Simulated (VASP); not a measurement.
## HfZrSi2: pressure against volume scale, fitted and tested on a withheld row

System: HfZrSi2, 1 Hf, 1 Zr and 2 Si in the cell, space group P4/mmm. It takes the structure of a Materials Project entry for HfZrC2 (space group 123 there), with some of its atoms replaced by other elements, volume scaled by an estimate. From the study “HfZrSi2: structure and properties in VASP”.

Method: LDA; plane waves and PAW (Hf_pv, Zr_sv, Si); invented cell (VASP 6.6.1). Settings shared by all rows: PAW datasets (Hf_pv, Zr_sv, Si), PAW release LDA 64, 7×7×5 k-mesh, ENCUT 400 eV, ISMEAR 0, SIGMA 0.05 eV. Spin-orbit coupling is left out, and with elements this heavy it would split and shift bands near the Fermi level. The k-sampling is coarse for a metal, so the Fermi level, pressures and the shape of the cell carry errors. Modes at Γ alone can't show that the crystal is stable at other wave vectors. All values are for a static lattice at zero temperature.

The table, with one value held back:

| volume scale | pressure (GPa) |
| --- | --- |
| 0.94 | 9.07 |
| 0.96 | 5.76 |
| 0.98 | ? |
| 1 | 0.00 |
| 1.02 | -2.49 |
| 1.04 | -4.75 |
| 1.06 | -6.80 |

Q: Choose a law, fit it, and give the withheld pressure (volume scale = 0.98).

**Law.** The bulk modulus is B = −dP/d ln V, and it changes with volume, so the pressure is fitted as a parabola in u = ln(V/1). In symbols, P = c0 + c1 u + c2 u², with pressure in GPa.

**Fit.** Least squares on 6 rows gives c0 = 0.0035547, c1 = -131.098 and c2 = 247.861.

| volume scale | u | computed | fit | computed − fit |
| --- | --- | --- | --- | --- |
| 0.94 | -0.061875 | 9.07 | 9.064 | 0.006 |
| 0.96 | -0.040822 | 5.76 | 5.768 | -0.008 |
| 1 | 0 | 0.00 | 0.004 | -0.004 |
| 1.02 | 0.019803 | -2.49 | -2.495 | 0.005 |
| 1.04 | 0.039221 | -4.75 | -4.757 | 0.007 |
| 1.06 | 0.058269 | -6.80 | -6.794 | -0.006 |

At V = 1, where u = 0, the slope gives B = −dP/d ln V = 131 GPa. The fit crosses zero pressure at u = 2.7e-5, V = 1.

Shape and fractional positions are held, so this modulus can lie above that of a cell free to relax.

**Prediction.** At volume scale = 0.98, u = -0.020203, so the law predicts 2.753 GPa. The computed value is 2.74 GPa, 0.013 below the prediction (0.5 % of it). The row lies between fitted rows, so this is an interpolation. The miss is 2.1 times the rms residual of the fit, 0.006.

Wall times in the study that this comes from, which may hold more runs than are used here (VASP, SCF, LDA, HfZrSi2, 4 atoms, k-mesh 7×7×5, cutoff 400 eV): 6 runs, 8.4 to 13 s each, on 2 MPI ranks of Intel Xeon Platinum 8259CL at 2.50GHz (Skylake/Cascade Lake), shared host.

[Hosts, paths, dates, database ids (printed as entryN), source tags and the programs' standing remarks are cut or masked in the printed files.]

[A measured line is paired with the nearest computed mode of its activity, which favours agreement.]

[In band tables of VASP the shares of atoms and orbitals are scaled to a sum of 1 inside the atoms' spheres.]
